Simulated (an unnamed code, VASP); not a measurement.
## Two plane-wave programs on Ca2CuS2O2

```
Cu Ca S O
1.0
     3.86250    0.00000    0.00000
     0.00000    3.86250    0.00000
     0.00000    0.00000    7.74547
Cu Ca S O
1 2 2 2
Direct
  0.00000 0.00000 0.50000
  0.50000 0.50000 0.29189
  0.50000 0.50000 0.70811
  0.00000 0.00000 0.13831
  0.00000 0.00000 0.86169
  0.50000 0.00000 0.50000
  0.00000 0.50000 0.50000
```

The cell comes from a database or a generator and needn't be the stable form of this composition.

Alike in both runs: task single point; functional PBE; k mesh 7 × 7 × 4; occupations fermi-dirac, width 0.05 eV; no spin polarisation.

```csv
,VASP,unnamed code
version,VASP 6.6.1,unnamed code
potentials or method,"VASP PAW PBE potentials, release 64 (Cu, Ca_sv, S, O)",unnamed-code PAW
plane-wave cutoff (eV),520,420
valence electrons in the cell,55,63
```

The unnamed code gave:

* gap on the k mesh at the Fermi level (eV): none
* pressure (GPa): 0.1
* largest component of the traceless stress (GPa): 0.02
* rms of the force components (eV/Å): 0.056

Task: Which values does VASP return?

Result: gap on the k mesh at the Fermi level (eV): none; pressure (GPa): 0.3; largest component of the traceless stress (GPa): 0.42; rms of the force components (eV/Å): 0.049.

Atom by atom the forces differ by 0.034 eV/Å (rms over components). A gap of «none» marks a metal or a gap that the smearing closes. With one functional, cell and mesh, what is left measures potentials, basis and numerics. The two sets of potentials don't hold the same shells in valence.

Caveats: an odd number of electrons without spin polarisation forces a metal; a magnetic or distorted state may lie lower; the run has no spin polarisation; semilocal functionals often make such compounds metallic where correlation or magnetic order opens a gap, which also shifts bond lengths. With open d or f shells a metallic result of PBE can be an artefact of self-interaction; +U or a hybrid may open a gap.

Time and hardware:

|  | VASP | unnamed code |
| --- | --- | --- |
| wall time | not given | 2.5 s |
| run on | 1 core | 4 threads |
| processor | Intel Xeon Platinum 8259CL (Skylake/Cascade Lake) | Intel Xeon 6975P-C (Granite Rapids) |
| launch command | `mpirun -np 1 vasp_std > vasp.out` | `dft run input.yaml --threads 4 --pin off --max-ram 10240MiB --backend cpu --events-out ev --progress --plain --runs-dir out` |

Each run was timed once on a shared host, so it is rough. A time includes anything else that the run computed. The unnamed code was a development build.
